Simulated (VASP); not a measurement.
# Al16H47 (a cell with a defect) in VASP: a series of runs

Al16H47 (a cell with a defect) is run at these levels: HSE06; tasks: single point.

Everything below comes from runs of VASP 6.6.1. Logs are shortened: lines on timing, memory, paths and dates and some standing lists are left out, and cuts for length are marked.

### Step 1. The cell of the first run

The cell holds a defect, 63 atoms: a = 9.021 Å, b = 9.021 Å, c = 9.021 Å, α = 90.00°, β = 90.00°, γ = 90.00°.

### Step 2. Single point, HSE06

File POSCAR:

```
Al16H47
1.0
    9.0210275700      0.0000000000      0.0000000000
    0.0000000000      9.0210275700      0.0000000000
    0.0000000000      0.0000000000      9.0210275700
Al H
16 47
Direct
    0.1175973600      0.3768149900      0.8669039100
    0.1283406000      0.8688706900      0.3793956400
    0.6406284000      0.3743603200      0.3885148200
    0.6229208900      0.8807193900      0.8742964700
    0.3757197900      0.1337841600      0.8741008200
    0.3594336200      0.6128412600      0.3558649800
    0.8783278400      0.1169521300      0.3711014600
    0.8706688200      0.6266982300      0.8875008200
    0.3597100200      0.3743393100      0.6110414500
    0.3774375500      0.8806974300      0.1252833400
    0.8827314600      0.3768107200      0.1326321700
    0.8719938100      0.8688677900      0.6201604200
    0.1219841400      0.1169402600      0.6284698800
    0.1296761500      0.6266821700      0.1120606700
    0.6246086400      0.1337820400      0.1254748400
    0.6409039100      0.6128589100      0.6437281600
    0.0028175400     -0.0109849600      0.3041597600
   -0.0149135000      0.4986538200      0.8048014700
    0.4999407600      0.0082999100      0.8019166100
    0.5315917400      0.5425277200      0.3698234400
   -0.0024852800     -0.0110019500      0.6954160700
    0.0152678800      0.4986286000      0.1947327800
    0.5004069600      0.0082939100      0.1976653800
    0.4687539800      0.5425284300      0.6297276000
    0.0001686600      0.3088210600     -0.0002254700
    0.0001689300      0.7907069700      0.4997883700
    0.5001727100      0.3153788800      0.4997846000
    0.5002156400      0.8084408400     -0.0001711000
    0.0001444600      0.1840120100      0.4998010700
    0.0001959700      0.7056033600     -0.0002474000
    0.5001848800      0.2051678300     -0.0002332400
    0.3089763400      0.0098810700      0.0042602800
    0.2858470800      0.4778091700      0.4669896500
    0.8053777700     -0.0130231000      0.4899513300
    0.8076550200      0.5102211800      0.0209198500
    0.1949522900     -0.0130389700      0.5096197400
    0.1926831300      0.5102096200     -0.0213692000
    0.6913771300      0.0099024900     -0.0046822100
    0.7144817600      0.4778439500      0.5325639400
    0.2494403100      0.2607919500      0.9371584000
    0.2679546200      0.7428427000      0.4535772800
    0.7507611000      0.2353847300      0.4481924700
    0.7505100300      0.7585304700      0.9481348900
    0.2495653700      0.2353584700      0.5513675000
    0.2498832800      0.7585013600      0.0514262900
    0.7509023800      0.2607850800      0.0623999000
    0.7323130300      0.7428818400      0.5459775600
    0.2375464600      0.4510950200      0.7321535100
    0.2559358700      0.9393072600      0.2595114200
    0.7627674300      0.4510959700      0.2673796800
    0.7443796200      0.9392902800      0.7400358700
    0.2471712800      0.0563127300      0.7565281000
    0.2698001700      0.5391437400      0.2143005700
    0.7531267700      0.0563080300      0.2430687500
    0.7305581100      0.5391376000      0.7852706800
    0.4399635800      0.2671569000      0.7482769900
    0.4435674100      0.7482046400      0.2485923100
    0.9516032800      0.2473508100      0.2529974900
    0.9268737800      0.7348520900      0.7417483400
    0.0487156700      0.2473586100      0.7465504600
    0.0734625700      0.7348644400      0.2577880100
    0.5603567400      0.2671677900      0.2512886400
    0.5567722500      0.7481739900      0.7510600100
```

File INCAR.step1:

```
PREC     = Accurate       # precision mode
ENCUT    = 520            # plane-wave cutoff, eV
EDIFF    = 1E-5           # SCF threshold, eV
ISMEAR   = 0              # smearing method
SIGMA    = 0.01           # smearing width, eV
LREAL    = Auto         
LASPH    = True           # aspherical terms in the spheres
NELM     = 60             # most SCF steps
ALGO     = Normal         # electronic algorithm
ISIF     = 2              # what is computed and relaxed
LWAVE    = True           # write WAVECAR
GGA      = PE             # functional
NELECT   = 94.0         
NBANDS   = 84             # bands
LUSENCCL = False
```

File INCAR.step2:

```
PREC     = Accurate       # precision mode
ENCUT    = 520            # plane-wave cutoff, eV
EDIFF    = 1E-7           # SCF threshold, eV
ISMEAR   = 0              # smearing method
SIGMA    = 0.01           # smearing width, eV
LREAL    = Auto         
LASPH    = True           # aspherical terms in the spheres
NELM     = 60             # most SCF steps
ALGO     = Normal         # electronic algorithm
ISIF     = 2              # what is computed and relaxed
LWAVE    = False          # write WAVECAR
LCHARG   = True           # write CHGCAR
GGA      = PE             # functional
LHFCALC  = True           # exact exchange
HFSCREEN = 0.2079         # screening, 1/A
PRECFOCK = Fast         
LELF     = True           # ELF
LVHAR    = True         
ISTART   = 1            
NELECT   = 94.0         
NBANDS   = 84             # bands
LUSENCCL = False
```

File KPOINTS:

```
regular mesh
0
Gamma
  1 1 1
```

Potentials or basis: VASP PAW PBE potentials, release 64 (Al, H).

Command:

```bash
> cat potpaw_PBE.64/Al/POTCAR potpaw_PBE.64/H/POTCAR > POTCAR
> cp INCAR.step1 INCAR
> mpirun -np 1 vasp_gam > vasp.out
> cp INCAR.step2 INCAR
> mpirun -np 1 vasp_gam > vasp.out
```

OUTCAR:

```text
PREC = Accurate
   ENCUT = 520
   EDIFF = 1E-7
   ISMEAR = 0
   LREAL = Auto
   LASPH = True
   NELM = 60
   ISIF = 2
   GGA = PE
   LHFCALC = True
   HFSCREEN = 0.2079
   PRECFOCK = Fast
   ISTART = 1
   NELECT = 94.0

 ion  position               nearest neighbor table
   1  0.118  0.377  0.867-  40 1.71  37 1.71  60 1.71  25 1.71  18 1.72  48 1.76  14 3.16   8 3.17
                             9 3.18  13 3.18   5 3.20  11 3.20
   2  0.128  0.869  0.379-  36 1.70  49 1.70  61 1.71  17 1.71  26 1.74  41 1.82   6 3.12  13 3.17
                            12 3.17   7 3.18  10 3.21  14 3.25
   3  0.641  0.374  0.389-  42 1.69  50 1.70  27 1.70  62 1.73  39 1.73  20 1.82  16 3.15   7 3.16
                            11 3.18  15 3.22   9 3.23   6 3.34
   4  0.623  0.881  0.874-  38 1.71  28 1.71  51 1.72  19 1.73  43 1.73  63 1.74  10 3.17   5 3.19
                            16 3.19   8 3.20  12 3.21  15 3.22
   5  0.376  0.134  0.874-  40 1.71  52 1.72  31 1.72  19 1.72  32 1.73  56 1.75  13 3.19  15 3.19
                             4 3.19   1 3.20  10 3.22   9 3.22
   6  0.359  0.613  0.356-  53 1.65  20 1.68  41 1.68  33 1.71  57 1.73  14 3.02   2 3.12   9 3.15
                            10 3.19   3 3.34
   7  0.878  0.117  0.371-  54 1.71  29 1.71  42 1.72  58 1.72  34 1.72  17 1.72   3 3.16  12 3.17
                             2 3.18  11 3.18  15 3.19  13 3.20
   8  0.871  0.627  0.888-  35 1.70  43 1.70  30 1.70  59 1.71  18 1.72  55 1.75  16 3.02  14 3.09
                            11 3.16   1 3.17   4 3.20  12 3.25
   9  0.360  0.374  0.611-  44 1.69  48 1.70  27 1.70  56 1.73  33 1.73  24 1.82   6 3.15  13 3.16
[... 60 lines left out ...]
  62  0.560  0.267  0.251-   3 1.73  15 1.75
  63  0.557  0.748  0.751-  16 1.73   4 1.74

  LATTYP: Found a simple cubic cell.
 ALAT       =     9.0210275700

  Lattice vectors:

 A1 = (   9.0210275700,   0.0000000000,   0.0000000000)
 A2 = (   0.0000000000,   9.0210275700,   0.0000000000)
 A3 = (   0.0000000000,   0.0000000000,   9.0210275700)

Analysis of symmetry for initial positions (statically):
=====================================================================
 Subroutine PRICEL returns:
 Original cell was already a primitive cell.

 Routine SETGRP: Setting up the symmetry group for a
 simple cubic supercell.

 Subroutine GETGRP returns: Found  1 space group operations
 (whereof  1 operations were pure point group operations)
 out of a pool of 48 trial point group operations.

The static configuration has the point symmetry C_1 .

Analysis of symmetry for dynamics (positions and initial velocities):
=====================================================================
 Subroutine PRICEL returns:
 Original cell was already a primitive cell.

 Routine SETGRP: Setting up the symmetry group for a
 simple cubic supercell.

 Subroutine GETGRP returns: Found  1 space group operations
 (whereof  1 operations were pure point group operations)
 out of a pool of 48 trial point group operations.

The dynamic configuration has the point symmetry C_1 .

 Subroutine INISYM returns: Found  1 space group operations
 (whereof  1 operations are pure point group operations),
 and found     1 'primitive' translations

----------------------------------------------------------------------------------------

                                     Primitive cell
[... 172 lines left out ...]
   number of dos      NEDOS =    301   number of ions     NIONS =     63
   total plane-waves  NPLWV = 343000
   dimension x,y,z NGX =    70 NGY =   70 NGZ =   70
   dimension x,y,z NGXF=   140 NGYF=  140 NGZF=  140
   ions per type =              16  47
   NGX,Y,Z   is equivalent  to a cutoff of  12.90, 12.90, 12.90 a.u.
   NGXF,Y,Z  is equivalent  to a cutoff of  25.80, 25.80, 25.80 a.u.
 SYSTEM =  unknown system
   PREC   = accura    normal or accurate (medium, high low for compatibility)
   ISTART =      1    job   : 0-new  1-cont  2-samecut
   ICHARG =      0    charge: 1-file 2-atom 10-const
   ISPIN  =      1    spin polarized calculation?
[... 24 lines left out ...]
     AMIX     =   0.40;   BMIX     =  1.00
     AMIX_MAG =   1.60;   BMIX_MAG =  1.00
  volume/ion in A,a.u.               =      11.65        78.64
  Fermi-wavevector in a.u.,A,eV,Ry     =   0.825141  1.559290  9.263628  0.680857
  Thomas-Fermi vector in A             =   1.936948
   LORBIT       =      0    0 simple, 1 ext, 2 COOP (PROOUT), +10 PAW based schemes
   GGA     = PE    functional components
   LHFCALC =     T    Hartree Fock is set to
   PRECFOCK=fast      Normal, Fast or Accurate (Low or Medium for compatibility)
   ENCUT4O =  -1.0   cutoff for four orbital integrals eV
   NKREDX  =     1    reduce k-point grid by
   NKREDY  =     1    reduce k-point grid by
   NKREDZ  =     1    reduce k-point grid by
   AEXX    =    0.2500 exact exchange contribution
   HFSCREEN=    0.2079 screening length (either q_TF or 0.3 A-1)
   HFSCREENC=   0.2079 screening length for correlation (either q_TF or 0.3 A-1)
   ENCUTFOCK=  -1.0 apply spherical cutoff to Coloumb kernel
   IVDW    =     0    specifies the selected vdW correction
   LEPSILON=     F    determine dielectric tensor
   LRPA    =     F    only Hartree local field effects (RPA)
 non-spin polarized calculation
 Gauss-broadening in eV      SIGMA  =   0.01
  energy-cutoff  :      520.00
  volume of cell :      734.12
 maximum number of plane-waves:      9919
 NGX is ok and might be reduce to    70
  NGX = 36; NGY = 36; NGZ = 36

 number of electron      94.0000005 magnetization

 Free energy of the ion-electron system (eV)
  ---------------------------------------------------
  ext. energy  EPLUGINS =         0.00000000
  ---------------------------------------------------
  free energy    TOTEN  =      -251.61644494 eV

  energy without entropy =     -251.61644494  energy(sigma->0) =     -251.61644494

 E-fermi :  -0.9925     XC(G=0):  -5.9333

 val. band max:       -1.0593373081   @ k =   0.0000   0.0000   0.0000
 cond. band min:       3.0121818938   @ k =   0.0000   0.0000   0.0000
 fundamental gap:      4.0715192019
 Fermi energy:        -0.9924502835

 k-point     1 :       0.0000    0.0000    0.0000
  band No.  band energies     occupation
      1     -10.8046      2.00000
      2      -9.5828      2.00000
      3      -9.5342      2.00000
      4      -9.4726      2.00000
      5      -9.3786      2.00000
      6      -9.3709      2.00000
[... 51 lines left out ...]
     58       5.1039      0.00000
     59       5.6538      0.00000
 [bands above 59 left out]

------------------------ aborting loop because EDIFF is reached ----------------------------------------

  FORCE on cell =-STRESS in cart. coord.  units (eV):
  Direction    XX          YY          ZZ          XY          YZ          ZX
  --------------------------------------------------------------------------------------
  -------------------------------------------------------------------------------------
  Total       -9.1313250    -11.5889860     -8.0406642     -0.0008311      0.0011632      2.2584940
  in kB      -19.9285798    -25.2922805    -17.5482769     -0.0018137      0.0025386      4.9290305
  external PRESSURE =     -20.9230457 kB  Pullay stress =       0.0000000 kB

 VOLUME and BASIS-vectors are now :
 -----------------------------------------------------------------------------
  energy-cutoff  :      520.00
  volume of cell :      734.12
      direct lattice vectors                 reciprocal lattice vectors
     9.021027570  0.000000000  0.000000000     0.110852117  0.000000000  0.000000000
     0.000000000  9.021027570  0.000000000     0.000000000  0.110852117  0.000000000
     0.000000000  0.000000000  9.021027570     0.000000000  0.000000000  0.110852117

 POSITION                                       TOTAL-FORCE (eV/Angst)
 -----------------------------------------------------------------------------------
      1.06085      3.39926      7.82036        -0.003919     -0.010846      0.023375
      1.15776      7.83811      3.42254        -0.013978      0.052338     -0.029861
      5.77913      3.37711      3.50480         0.014568     -0.041369      0.051767
      5.61939      7.94499      7.88705         0.004351      0.013365      0.005232
      3.38938      1.20687      7.88529        -0.011695     -0.008954      0.019581
      3.24246      5.52846      3.21027        -0.015870     -0.053486     -0.058519
[... 55 lines left out ...]
      5.05499      2.41013      2.26688         0.059324      0.014537      0.020435
      5.02266      6.74930      6.77533         0.069341      0.001633     -0.014996
 -----------------------------------------------------------------------------------
    total drift:                               -0.005887     -0.031222      0.006008

  FREE ENERGIE OF THE ION-ELECTRON SYSTEM (eV)
  ---------------------------------------------------
  free  energy   TOTEN  =      -251.6164449390 eV

  energy  without entropy=     -251.6164449390  energy(sigma->0) =     -251.61644494
```

Run time: 4.2 min. Hardware: 1 × NVIDIA H100 80GB with 1 thread of AMD EPYC 7R13 (Zen 3), shared host; peak memory 1.5 GiB.

Results:

- Free energy: -251.6164 eV
- Largest force: 0.149 eV/Å

Forces on the atoms (eV/Å):
```
Al  -0.004 -0.011  0.023
Al  -0.014  0.052 -0.030
Al   0.015 -0.041  0.052
Al   0.004  0.013  0.005
Al  -0.012 -0.009  0.020
Al  -0.016 -0.053 -0.059
Al  -0.001  0.007  0.006
Al   0.008  0.005  0.025
Al  -0.016 -0.041 -0.050
Al  -0.004  0.014 -0.005
Al   0.003 -0.011 -0.021
Al   0.013  0.054  0.028
Al   0.003  0.007 -0.006
Al  -0.007  0.005 -0.025
Al   0.012 -0.008 -0.020
Al   0.015 -0.055  0.058
H    0.001  0.002  0.075
H    0.005  0.009  0.090
H   -0.010 -0.006  0.081
H   -0.136  0.022 -0.057
H   -0.002  0.002 -0.074
H   -0.005  0.009 -0.090
H    0.009 -0.006 -0.081
H    0.135  0.022  0.057
H    0.000  0.070  0.000
H    0.000  0.082  0.000
H    0.000  0.050  0.000
H    0.000  0.092  0.000
H    0.000 -0.086  0.000
H    0.000 -0.097  0.001
H    0.000 -0.075  0.000
H    0.066 -0.010  0.000
H    0.063  0.023  0.009
H    0.079 -0.022  0.034
H    0.082  0.002 -0.026
H   -0.080 -0.022 -0.034
H   -0.082  0.002  0.026
H   -0.065 -0.010 -0.001
H   -0.062  0.023 -0.009
H   -0.006 -0.005 -0.070
H    0.051 -0.078 -0.105
H    0.004  0.026 -0.082
H    0.003 -0.020 -0.075
H   -0.004  0.026  0.082
H   -0.004 -0.020  0.076
H    0.006 -0.006  0.070
H   -0.050 -0.078  0.105
H    0.025 -0.086 -0.023
H   -0.018 -0.066 -0.009
H   -0.024 -0.086  0.022
H    0.019 -0.066  0.008
H    0.006  0.080 -0.023
H    0.035  0.104  0.100
H   -0.005  0.081  0.023
H   -0.035  0.104 -0.100
H   -0.059  0.015 -0.021
H   -0.070  0.001  0.015
H   -0.083  0.004 -0.006
H   -0.071  0.022  0.013
H    0.083  0.004  0.006
H    0.071  0.022 -0.013
H    0.059  0.015  0.020
H    0.069  0.002 -0.015
```

Caveat: the k points lie up to 0.70 Å⁻¹ apart; the cell carries a net charge on a neutralising background, which shifts energy and pressure; the cell is charged against a uniform background, so pressure and absolute levels hang on convention; the PAW data sets were made with another functional, which shifts forces and pressure a little.

[end of part 1 of 2]
